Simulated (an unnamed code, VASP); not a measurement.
## ZrTiO4: VASP beside the unnamed code

Aim: how closely do two programs agree when they are given the same cell, functional and k mesh? The cell is taken from a series of runs on this material, whose earlier steps may have relaxed, scaled, displaced or heated it; both programs get it as it stands.

Calculated with the unnamed code; plane waves, with VASP 6.6.1 beside it; LDA.

### Step 1. Starting point

The structure is orthorhombic, space group P2_12_12 (No. 18). The conventional cell has a = 4.743 Å, b = 5.104 Å, c = 5.651 Å, α = 90.00°, β = 90.00°, γ = 90.00°. Zr has 6 O at 2.03 to 2.21 Å nearest. Nearest to Ti lie 6 O at 1.90 to 2.06 Å. Nearest to O lie 2 Ti at 1.90 to 2.02 Å and 1 Zr at 2.21 Å. O has 2 Zr at 2.03 to 2.06 Å and 1 Ti at 2.06 Å nearest. Farther neighbours and most contacts between anions are not listed.

### Step 2. VASP: dielectric response, LDA

The response to a field tests empty states and converges slowly with the mesh.

Lines of VASP's logs that name or quote its potential files are left out.

File INCAR:

```
SYSTEM = ZrTiO4
PREC = Accurate
ENCUT = 520
EDIFF = 1E-08
NELM = 120
ISMEAR = 0
SIGMA = 0.01
LREAL = .FALSE.
ALGO = Normal
GGA = CA
NBANDS = 60
LASPH = .TRUE.
LORBIT = 11
LWAVE = .FALSE.
LCHARG = .FALSE.
ISIF = 2
LEPSILON = .TRUE.
GGA_COMPAT = .FALSE.
EFERMI = MIDGAP
KPAR = 2
```

File POSCAR:

```
ZrTiO4
1.0
    4.7427433700      0.0000000000      0.0000000000
    0.0000000000      5.1038004700      0.0000000000
    0.0000000000      0.0000000000      5.6507323300
Zr Ti O
2 2 8
Direct
    0.0000000000      0.5000000000      0.4220322200
    0.5000000000      0.0000000000      0.5779677800
    0.0000000000      0.0000000000      0.0710742700
    0.5000000000      0.5000000000      0.9289257300
    0.7367148500      0.1768898600      0.8751742400
    0.7632851500      0.6768898600      0.1248257600
    0.2367148500      0.3231101400      0.1248257600
    0.2632851500      0.8231101400      0.8751742400
    0.2832028700      0.3398125300      0.6487113900
    0.2167971300      0.8398125300      0.3512886100
    0.7832028700      0.1601874700      0.3512886100
    0.7167971300      0.6601874700      0.6487113900
```

File KPOINTS:

```
Automatic mesh
0
Gamma
4 4 4
0 0 0
```

The projector-augmented-wave data sets are Zr_sv, Ti_sv and O (LDA family, release 64).

Started as:

```bash
$ mpirun -np 2 vasp_std
```

Numbers of over 12 decimals in the logs are rounded to 6 here.

The log of the run:

```text
[banner, memory and clock lines left out]
running    2 mpi-ranks, on    1 nodes
 distrk:  each k-point on    1 cores,    2 groups
 distr:  one band on    1 cores,    1 groups

 POSCAR found type information on POSCAR ZrTiO
 POSCAR found :  3 types and      12 ions
 LDA part: xc-table for (Slater(with rela. corr.)+CA(PZ))
 , standard interpolation
 POSCAR, INCAR and KPOINTS ok, starting setup
 FFT: planning ... GRIDC
 FFT: planning ... GRID_SOFT
 FFT: planning ... GRID
 WAVECAR not read
 entering main loop
       N       E                     dE             d eps       ncg     rms          rms(c)
DAV:   1     0.125347911676E+04    0.12535E+04   -0.48452E+04  3240   0.175E+03
DAV:   2     0.500418038359E+02   -0.12034E+04   -0.11254E+04  3500   0.527E+02
DAV:   3    -0.137274060855E+03   -0.18732E+03   -0.18432E+03  4160   0.199E+02
DAV:   4    -0.149252123209E+03   -0.11978E+02   -0.11953E+02  5120   0.488E+01
DAV:   5    -0.149843899858E+03   -0.59178E+00   -0.59150E+00  4820   0.877E+00    0.499E+01
DAV:   6    -0.121736015501E+03    0.28108E+02   -0.16611E+02  4484   0.759E+01    0.211E+01
DAV:   7    -0.121656099404E+03    0.79916E-01   -0.27783E+01  4432   0.300E+01    0.142E+01
DAV:   8    -0.120892135501E+03    0.76396E+00   -0.40457E+00  4696   0.138E+01    0.577E+00
DAV:   9    -0.120872024566E+03    0.20111E-01   -0.67806E-01  4188   0.393E+00    0.173E+00
DAV:  10    -0.120865878523E+03    0.61460E-02   -0.32343E-01  4716   0.342E+00    0.976E-01
DAV:  11    -0.120857992545E+03    0.78860E-02   -0.32657E-02  4444   0.102E+00    0.545E-01
DAV:  12    -0.120856113212E+03    0.18793E-02   -0.14882E-02  4604   0.685E-01    0.925E-02
DAV:  13    -0.120856146092E+03   -0.32880E-04   -0.11923E-03  4376   0.187E-01    0.662E-02
DAV:  14    -0.120856116516E+03    0.29577E-04   -0.32883E-04  4928   0.131E-01    0.396E-02
DAV:  15    -0.120856106524E+03    0.99919E-05   -0.13429E-04  4612   0.755E-02    0.151E-02
DAV:  16    -0.120856103421E+03    0.31026E-05   -0.18986E-05  4852   0.285E-02    0.811E-03
DAV:  17    -0.120856102559E+03    0.86232E-06   -0.33642E-06  5004   0.104E-02    0.198E-03
DAV:  18    -0.120856102582E+03   -0.23405E-07   -0.95702E-07  4064   0.444E-03    0.118E-03
DAV:  19    -0.120856102579E+03    0.31105E-08   -0.86342E-08  4004   0.169E-03
   1 F= -.12085610E+03 E0= -.12085610E+03  d E =0.000000E+00
 Linear response reoptimize wavefunctions to high precision
DAV:   1    -0.120856102571E+03    0.82255E-08   -0.28018E-08  3392   0.107E-03
DAV:   2    -0.120856102572E+03   -0.46748E-09   -0.37280E-09  1932   0.307E-04
DAV:   3    -0.120856102572E+03   -0.69122E-10   -0.54748E-10  1932   0.126E-04
 Linear response G [H, r] |phi>, progress :
  Direction:   1
       N       E                     dE             d eps       ncg     rms
RMM:   1    -0.347145151481E+03   -0.34715E+03   -0.21072E+03  4212   0.658E+02
RMM:   2    -0.361304848480E+03   -0.14160E+02   -0.33410E+02  5930   0.746E+01
RMM:   3    -0.373992639207E+03   -0.12688E+02   -0.94031E+01  8147   0.250E+01
RMM:   4    -0.376303282558E+03   -0.23106E+01   -0.19101E+01  8707   0.108E+01
RMM:   5    -0.376822412444E+03   -0.51913E+00   -0.40422E+00  8915   0.508E+00
RMM:   6    -0.376994057920E+03   -0.17165E+00   -0.14174E+00  8969   0.273E+00
RMM:   7    -0.377041912622E+03   -0.47855E-01   -0.45918E-01  9055   0.152E+00
RMM:   8    -0.377059617819E+03   -0.17705E-01   -0.20961E-01  9053   0.901E-01
RMM:   9    -0.377065547449E+03   -0.59296E-02   -0.72863E-02  9113   0.550E-01
RMM:  10    -0.377068256859E+03   -0.27094E-02   -0.22702E-02  9124   0.352E-01
RMM:  11    -0.377069759092E+03   -0.15022E-02   -0.24018E-02  9106   0.229E-01
RMM:  12    -0.377070579104E+03   -0.82001E-03   -0.15739E-02  9081   0.154E-01
RMM:  13    -0.377070943035E+03   -0.36393E-03   -0.11113E-02  9006   0.107E-01
RMM:  14    -0.377071151902E+03   -0.20887E-03   -0.92723E-03  8939   0.764E-02
[...]
RMM:  20    -0.377071351510E+03   -0.92744E-05   -0.12779E-03  8753   0.203E-02
RMM:  21    -0.377071346499E+03    0.50115E-05   -0.15766E-03  8718   0.181E-02
RMM:  22    -0.377071342931E+03    0.35676E-05   -0.78621E-04  8710   0.165E-02
RMM:  23    -0.377071347729E+03   -0.47979E-05   -0.99525E-04  8693   0.153E-02
RMM:  24    -0.377071327466E+03    0.20263E-04   -0.26216E-04  8709   0.144E-02
RMM:  25    -0.377071346323E+03   -0.18858E-04   -0.77731E-04  8689   0.137E-02
RMM:  26    -0.377071351686E+03   -0.53621E-05   -0.30336E-04  8660   0.132E-02
RMM:  27    -0.377071334057E+03    0.17628E-04   -0.47477E-04  8599   0.129E-02
[...]
RMM:   3    -0.216320292093E+01    0.42720E-01   -0.26809E-01  7583   0.189E+00    0.117E+00
RMM:   4    -0.217616969356E+01   -0.12967E-01   -0.80198E-02  8137   0.112E+00    0.585E-01
RMM:   5    -0.220560649125E+01   -0.29437E-01   -0.35646E-02  8832   0.669E-01    0.179E-01
RMM:   6    -0.221312564476E+01   -0.75192E-02   -0.12636E-02  9554   0.329E-01    0.933E-02
RMM:   7    -0.221690439165E+01   -0.37787E-02   -0.37855E-03  9376   0.176E-01    0.377E-02
RMM:   8    -0.221787047784E+01   -0.96609E-03   -0.15238E-03  9644   0.103E-01    0.206E-02
RMM:   9    -0.221798141141E+01   -0.11093E-03   -0.77676E-04  9595   0.642E-02    0.115E-02
RMM:  10    -0.221818001799E+01   -0.19861E-03   -0.34520E-04  9849   0.394E-02    0.581E-03
RMM:  11    -0.221831873267E+01   -0.13871E-03   -0.10073E-04  9932   0.250E-02    0.314E-03
RMM:  12    -0.221823909043E+01    0.79642E-04   -0.11329E-04  9793   0.166E-02    0.368E-03
RMM:  13    -0.221825819793E+01   -0.19107E-04   -0.64847E-05 10016   0.113E-02    0.352E-03
RMM:  14    -0.221824809885E+01    0.10099E-04   -0.41846E-05  9857   0.811E-03    0.584E-03
RMM:  15    -0.221824783513E+01    0.26372E-06   -0.18874E-05  9850   0.603E-03    0.624E-03
RMM:  16    -0.221827257872E+01   -0.24744E-04   -0.19537E-05  9189   0.498E-03    0.380E-03
[...]
RMM:  29    -0.221831287711E+01   -0.14260E-07   -0.20820E-06  7715   0.914E-04    0.526E-04
RMM:  30    -0.221831267264E+01    0.20447E-06   -0.21733E-06  8116   0.881E-04    0.596E-04
RMM:  31    -0.221831272819E+01   -0.55550E-07   -0.18385E-06  8385   0.864E-04    0.476E-04
RMM:  32    -0.221831301066E+01   -0.28247E-06   -0.21835E-06  8076   0.824E-04    0.428E-04
RMM:  33    -0.221831341553E+01   -0.40487E-06   -0.18599E-06  8406   0.819E-04    0.297E-04
RMM:  34    -0.221831402713E+01   -0.61160E-06   -0.27157E-06  7967   0.786E-04    0.238E-04
RMM:  35    -0.221831397830E+01    0.48825E-07   -0.97559E-07  7248   0.767E-04    0.249E-04
RMM:  36    -0.221831399480E+01   -0.16501E-07   -0.25616E-06  7237   0.756E-04    0.251E-04
 change of polarisation eV/A/(eV/A) component  1 :     4.280    -0.034    -0.172
 dielectric tensor                  component  1 :     6.662    -0.045    -0.228
 Linear response to external field, progress :
  Direction:   2
       N       E                     dE             d eps       ncg     rms          rms(c)
RMM:   1    -0.201135788667E+01   -0.20114E+01   -0.78639E+00  7210   0.932E+00
RMM:   2    -0.213931120703E+01   -0.12795E+00   -0.30659E-01  7257   0.228E+00    0.203E+00
RMM:   3    -0.211048275193E+01    0.28828E-01   -0.17483E-01  7899   0.155E+00    0.112E+00
RMM:   4    -0.213935640014E+01   -0.28874E-01   -0.69504E-02  7860   0.121E+00    0.321E-01
RMM:   5    -0.215453443832E+01   -0.15178E-01   -0.27319E-02  9514   0.555E-01    0.169E-01
RMM:   6    -0.216315163989E+01   -0.86172E-02   -0.77835E-03  9403   0.287E-01    0.451E-02
RMM:   7    -0.216452762735E+01   -0.13760E-02   -0.26045E-03  9815   0.145E-01    0.342E-02
RMM:   8    -0.216527263325E+01   -0.74501E-03   -0.92136E-04  9692   0.840E-02    0.138E-02
RMM:   9    -0.216557390858E+01   -0.30128E-03   -0.43044E-04  9906   0.486E-02    0.622E-03
RMM:  10    -0.216559383533E+01   -0.19927E-04   -0.25329E-04  9879   0.309E-02    0.466E-03
RMM:  11    -0.216563280126E+01   -0.38966E-04   -0.13363E-04  9998   0.200E-02    0.291E-03
RMM:  12    -0.216568683484E+01   -0.54034E-04   -0.75471E-05  9757   0.142E-02    0.221E-03
RMM:  13    -0.216561613642E+01    0.70698E-04   -0.51636E-05  9459   0.108E-02    0.371E-03
RMM:  14    -0.216563893485E+01   -0.22798E-04   -0.30911E-05  9861   0.774E-03    0.195E-03
[...]
RMM:  18    -0.216566787194E+01   -0.88868E-05   -0.54999E-06  9590   0.285E-03    0.393E-04
RMM:  19    -0.216566614615E+01    0.17258E-05   -0.65638E-06  9730   0.235E-03    0.116E-03
RMM:  20    -0.216566656665E+01   -0.42050E-06   -0.35283E-06  9951   0.201E-03    0.117E-03
RMM:  21    -0.216566605884E+01    0.50781E-06   -0.47361E-06  9705   0.174E-03    0.142E-03
RMM:  22    -0.216566952700E+01   -0.34682E-05   -0.15207E-06  8740   0.163E-03    0.107E-03
RMM:  23    -0.216566875131E+01    0.77570E-06   -0.34474E-06  9427   0.141E-03    0.132E-03
RMM:  24    -0.216567064833E+01   -0.18970E-05   -0.40234E-07  8765   0.132E-03    0.117E-03
RMM:  25    -0.216567070967E+01   -0.61339E-07   -0.30490E-06  8775   0.119E-03    0.127E-03
 change of polarisation eV/A/(eV/A) component  2 :    -0.033     4.174    -0.021
 dielectric tensor                  component  2 :    -0.044     6.522    -0.027
 Linear response to external field, progress :
  Direction:   3
       N       E                     dE             d eps       ncg     rms          rms(c)
RMM:   1    -0.181192669442E+01   -0.18119E+01   -0.67715E+00  7035   0.908E+00
RMM:   2    -0.192761952677E+01   -0.11569E+00   -0.27905E-01  7394   0.216E+00    0.232E+00
RMM:   3    -0.188007042666E+01    0.47549E-01   -0.62788E-01  7551   0.273E+00    0.150E+00
RMM:   4    -0.186373932564E+01    0.16331E-01   -0.13756E-01  7919   0.134E+00    0.750E-01
RMM:   5    -0.188618041848E+01   -0.22441E-01   -0.48414E-02  8322   0.880E-01    0.283E-01
RMM:   6    -0.189771242550E+01   -0.11532E-01   -0.22692E-02  9398   0.450E-01    0.131E-01
RMM:   7    -0.190304901293E+01   -0.53366E-02   -0.74496E-03  9371   0.242E-01    0.597E-02
RMM:   8    -0.190443353536E+01   -0.13845E-02   -0.30539E-03  9581   0.140E-01    0.255E-02
RMM:   9    -0.190487763907E+01   -0.44410E-03   -0.11988E-03  9817   0.799E-02    0.133E-02
RMM:  10    -0.190495949095E+01   -0.81852E-04   -0.86725E-04  9742   0.459E-02    0.732E-03
RMM:  11    -0.190501585801E+01   -0.56367E-04   -0.18001E-04  9765   0.298E-02    0.296E-03
RMM:  12    -0.190500188068E+01    0.13977E-04   -0.16383E-04  9878   0.195E-02    0.268E-03
RMM:  13    -0.190498747732E+01    0.14403E-04   -0.96382E-05  9975   0.132E-02    0.497E-03
RMM:  14    -0.190497258668E+01    0.14891E-04   -0.56443E-05  9730   0.923E-03    0.771E-03
[...]
RMM:  32    -0.190504905459E+01    0.82471E-06    0.44363E-05  7375   0.782E-04    0.222E-05
RMM:  33    -0.190504993692E+01   -0.88232E-06    0.33513E-05  6943   0.759E-04    0.262E-05
RMM:  34    -0.190504949769E+01    0.43923E-06    0.39315E-05  6758   0.743E-04    0.427E-05
RMM:  35    -0.190505015697E+01   -0.65928E-06    0.30271E-05  6766   0.729E-04    0.465E-05
RMM:  36    -0.190504963789E+01    0.51909E-06    0.39523E-05  6673   0.717E-04    0.575E-05
RMM:  37    -0.190505016780E+01   -0.52991E-06    0.27670E-05  6634   0.708E-04    0.641E-05
RMM:  38    -0.190504971653E+01    0.45127E-06    0.38051E-05  6725   0.700E-04    0.656E-05
RMM:  39    -0.190505023872E+01   -0.52219E-06    0.29115E-05  6627   0.694E-04    0.685E-05
 change of polarisation eV/A/(eV/A) component  3 :    -0.093    -0.021     3.671
 dielectric tensor                  component  3 :    -0.123    -0.028     5.856
 Born effective charges drift removed
```

Hardware: 2 MPI ranks of Intel Xeon Platinum 8488C (Sapphire Rapids), shared host.

From OUTCAR (step 2):

```text
ion  position               nearest neighbor table
   1  0.000  0.500  0.422-   9 2.03  12 2.03  11 2.06  10 2.06   6 2.21   7 2.21   3 3.23   3 3.23
                             2 3.59   2 3.59   2 3.59   2 3.59
   2  0.500  0.000  0.578-  10 2.03  11 2.03   9 2.06  12 2.06   5 2.21   8 2.21   4 3.23   4 3.23
                             1 3.59   1 3.59   1 3.59   1 3.59
   3  0.000  0.000  0.071-   5 1.90   8 1.90   7 2.02   6 2.02  10 2.06  11 2.06   1 3.23   1 3.23

  LATTYP: Found a simple orthorhombic cell.
 ALAT       =     4.7427433700
 B/A-ratio  =     1.0761283232
 C/A-ratio  =     1.1914480479

 Subroutine GETGRP returns: Found  4 space group operations
 (whereof  2 operations were pure point group operations)

The static configuration has the point symmetry C_2 .
 The point group associated with its full space group is D_2 .

 Found     27 irreducible k-points:

   k-points           NKPTS =     27   k-points in BZ     NKDIM =     27   number of bands    NBANDS=     60

   dimension x,y,z NGX =    36 NGY =   40 NGZ =   42
   dimension x,y,z NGXF=    72 NGYF=   80 NGZF=   84

   ENCUT  =  520.0 eV  38.22 Ry    6.18 a.u.   8.82  9.49 10.51*2*pi/ulx,y,z

   NELECT =      96.0000    total number of electrons

 k-points in reciprocal lattice and weights: Automatic mesh
   0.00000000  0.00000000  0.00000000       0.016
   0.25000000  0.00000000  0.00000000       0.031
   0.50000000  0.00000000  0.00000000       0.016
   0.00000000  0.25000000  0.00000000       0.031
   0.25000000  0.25000000  0.00000000       0.062
   0.50000000  0.25000000  0.00000000       0.031
   0.00000000  0.50000000  0.00000000       0.016
   0.25000000  0.50000000  0.00000000       0.031
   0.50000000  0.50000000  0.00000000       0.016
[...]
0.25000000  0.50000000  0.50000000       0.031
   0.50000000  0.50000000  0.50000000       0.016

 average (electrostatic) potential at core
       1 -77.3135       2 -77.3135       3 -76.0403       4 -76.0403       5 -69.9719
       6 -69.9719       7 -69.9719       8 -69.9719       9 -69.8716      10 -69.8716
      11 -69.8716      12 -69.8716

  Total       -6.2221517     -6.6040625     -6.1378549      0.0000000      0.0000000      0.0000000
  in kB      -72.8824778    -77.3559467    -71.8950767      0.0000000      0.0000000      0.0000000
  external PRESSURE =     -74.0445004 kB  Pullay stress =       0.0000000 kB

  energy-cutoff  :      520.00
  volume of cell :      136.78
      direct lattice vectors                 reciprocal lattice vectors
     4.742743370  0.000000000  0.000000000     0.210848431  0.000000000  0.000000000
     0.000000000  5.103800470  0.000000000     0.000000000  0.195932424  0.000000000
     0.000000000  0.000000000  5.650732330     0.000000000  0.000000000  0.176968213

 POSITION                                       TOTAL-FORCE (eV/Angst)
 -----------------------------------------------------------------------------------
      0.00000      2.55190      2.38479         0.000000      0.000000     -0.082034
      2.37137      0.00000      3.26594         0.000000      0.000000      0.082034
      0.00000      0.00000      0.40162         0.000000      0.000000     -0.008979
      2.37137      2.55190      5.24911         0.000000      0.000000      0.008979
      3.49405      0.90281      4.94538        -0.023829     -0.020674      0.093826
      3.62007      3.45471      0.70536         0.023829     -0.020674     -0.093826
      1.12268      1.64909      0.70536        -0.023829      0.020674     -0.093826
      1.24869      4.20099      4.94538         0.023829      0.020674      0.093826
      1.34316      1.73434      3.66569         0.067125     -0.006790     -0.019307
      1.02821      4.28624      1.98504        -0.067125     -0.006790      0.019307
      3.71453      0.81756      1.98504         0.067125      0.006790      0.019307
      3.39958      3.36947      3.66569        -0.067125      0.006790     -0.019307
 -----------------------------------------------------------------------------------
    total drift:                                0.000000     -0.000000     -0.000000

 MACROSCOPIC STATIC DIELECTRIC TENSOR (including local field effects in DFT)
 ------------------------------------------------------
           6.662096     0.000000     0.000000
           0.000000     6.521557     0.000000
           0.000000     0.000000     5.856028
 ------------------------------------------------------

 PIEZOELECTRIC TENSOR (including local field effects)  for field in x, y, z        (C/m^2)
          XX          YY          ZZ          XY          YZ          ZX
  --------------------------------------------------------------------------------
  x     0.00000     0.00000     0.00000     0.00000    -0.05484     0.00000
  y     0.00000     0.00000     0.00000     0.00000     0.00000     0.06090
  z     0.00000     0.00000     0.00000     0.11264     0.00000     0.00000

 BORN EFFECTIVE CHARGES (including local field effects) (in |e|, cummulative output)
 ---------------------------------------------------------------------------------
 ion    1
    1     5.75458    -0.61182     0.00000
    2     0.18302     5.91515     0.00000
    3     0.00000     0.00000     5.76197
 ion    2
    1     5.75458     0.61182     0.00000
    2    -0.18302     5.91515     0.00000
    3     0.00000     0.00000     5.76197
 ion    3
    1     6.67456    -0.19131     0.00000
    2    -0.49150     6.60607     0.00000
    3     0.00000     0.00000     5.15344
 ion    4
    1     6.67456     0.19131     0.00000
    2     0.49150     6.60607     0.00000
    3     0.00000     0.00000     5.15344
 ion    5
    1    -3.31277     1.45642    -1.36883
    2     1.39651    -3.18946     0.18603
    3    -1.19531     0.16157    -2.56556
 ion    6
    1    -3.31277    -1.45642    -1.36883
    2    -1.39651    -3.18946    -0.18603
    3    -1.19531    -0.16157    -2.56556
 ion    7
    1    -3.31277    -1.45642     1.36883
    2    -1.39651    -3.18946     0.18603
    3     1.19531     0.16157    -2.56556
 ion    8
    1    -3.31277     1.45642     1.36883
    2     1.39651    -3.18946    -0.18603
    3     1.19531    -0.16157    -2.56556
 ion    9
    1    -2.90180     1.01897    -1.27795
    2     0.87322    -3.07115    -0.35381
    3    -1.23791    -0.12432    -2.89215
 ion   10
    1    -2.90180    -1.01897    -1.27795
    2    -0.87322    -3.07115     0.35381
    3    -1.23791     0.12432    -2.89215
 ion   11
    1    -2.90180    -1.01897     1.27795
    2    -0.87322    -3.07115    -0.35381
    3     1.23791    -0.12432    -2.89215
 ion   12
    1    -2.90180     1.01897     1.27795
    2     0.87322    -3.07115     0.35381
    3     1.23791     0.12432    -2.89215
```

[end of part 1 of 2]

[Lines on the potential files, build, host, timing and source positions are cut from VASP's logs without a mark.]

[Logs are printed without paths, hosts, clocks, repeated set-up lines and the standing remarks that a program may print on its own settings, such as how far it seeks lower states.]

[Hosts, paths, dates, database ids (printed as entryN), source tags and the programs' standing remarks are cut or masked in the printed files.]

[VASP runs that did not converge can be left out without a line of their own.]
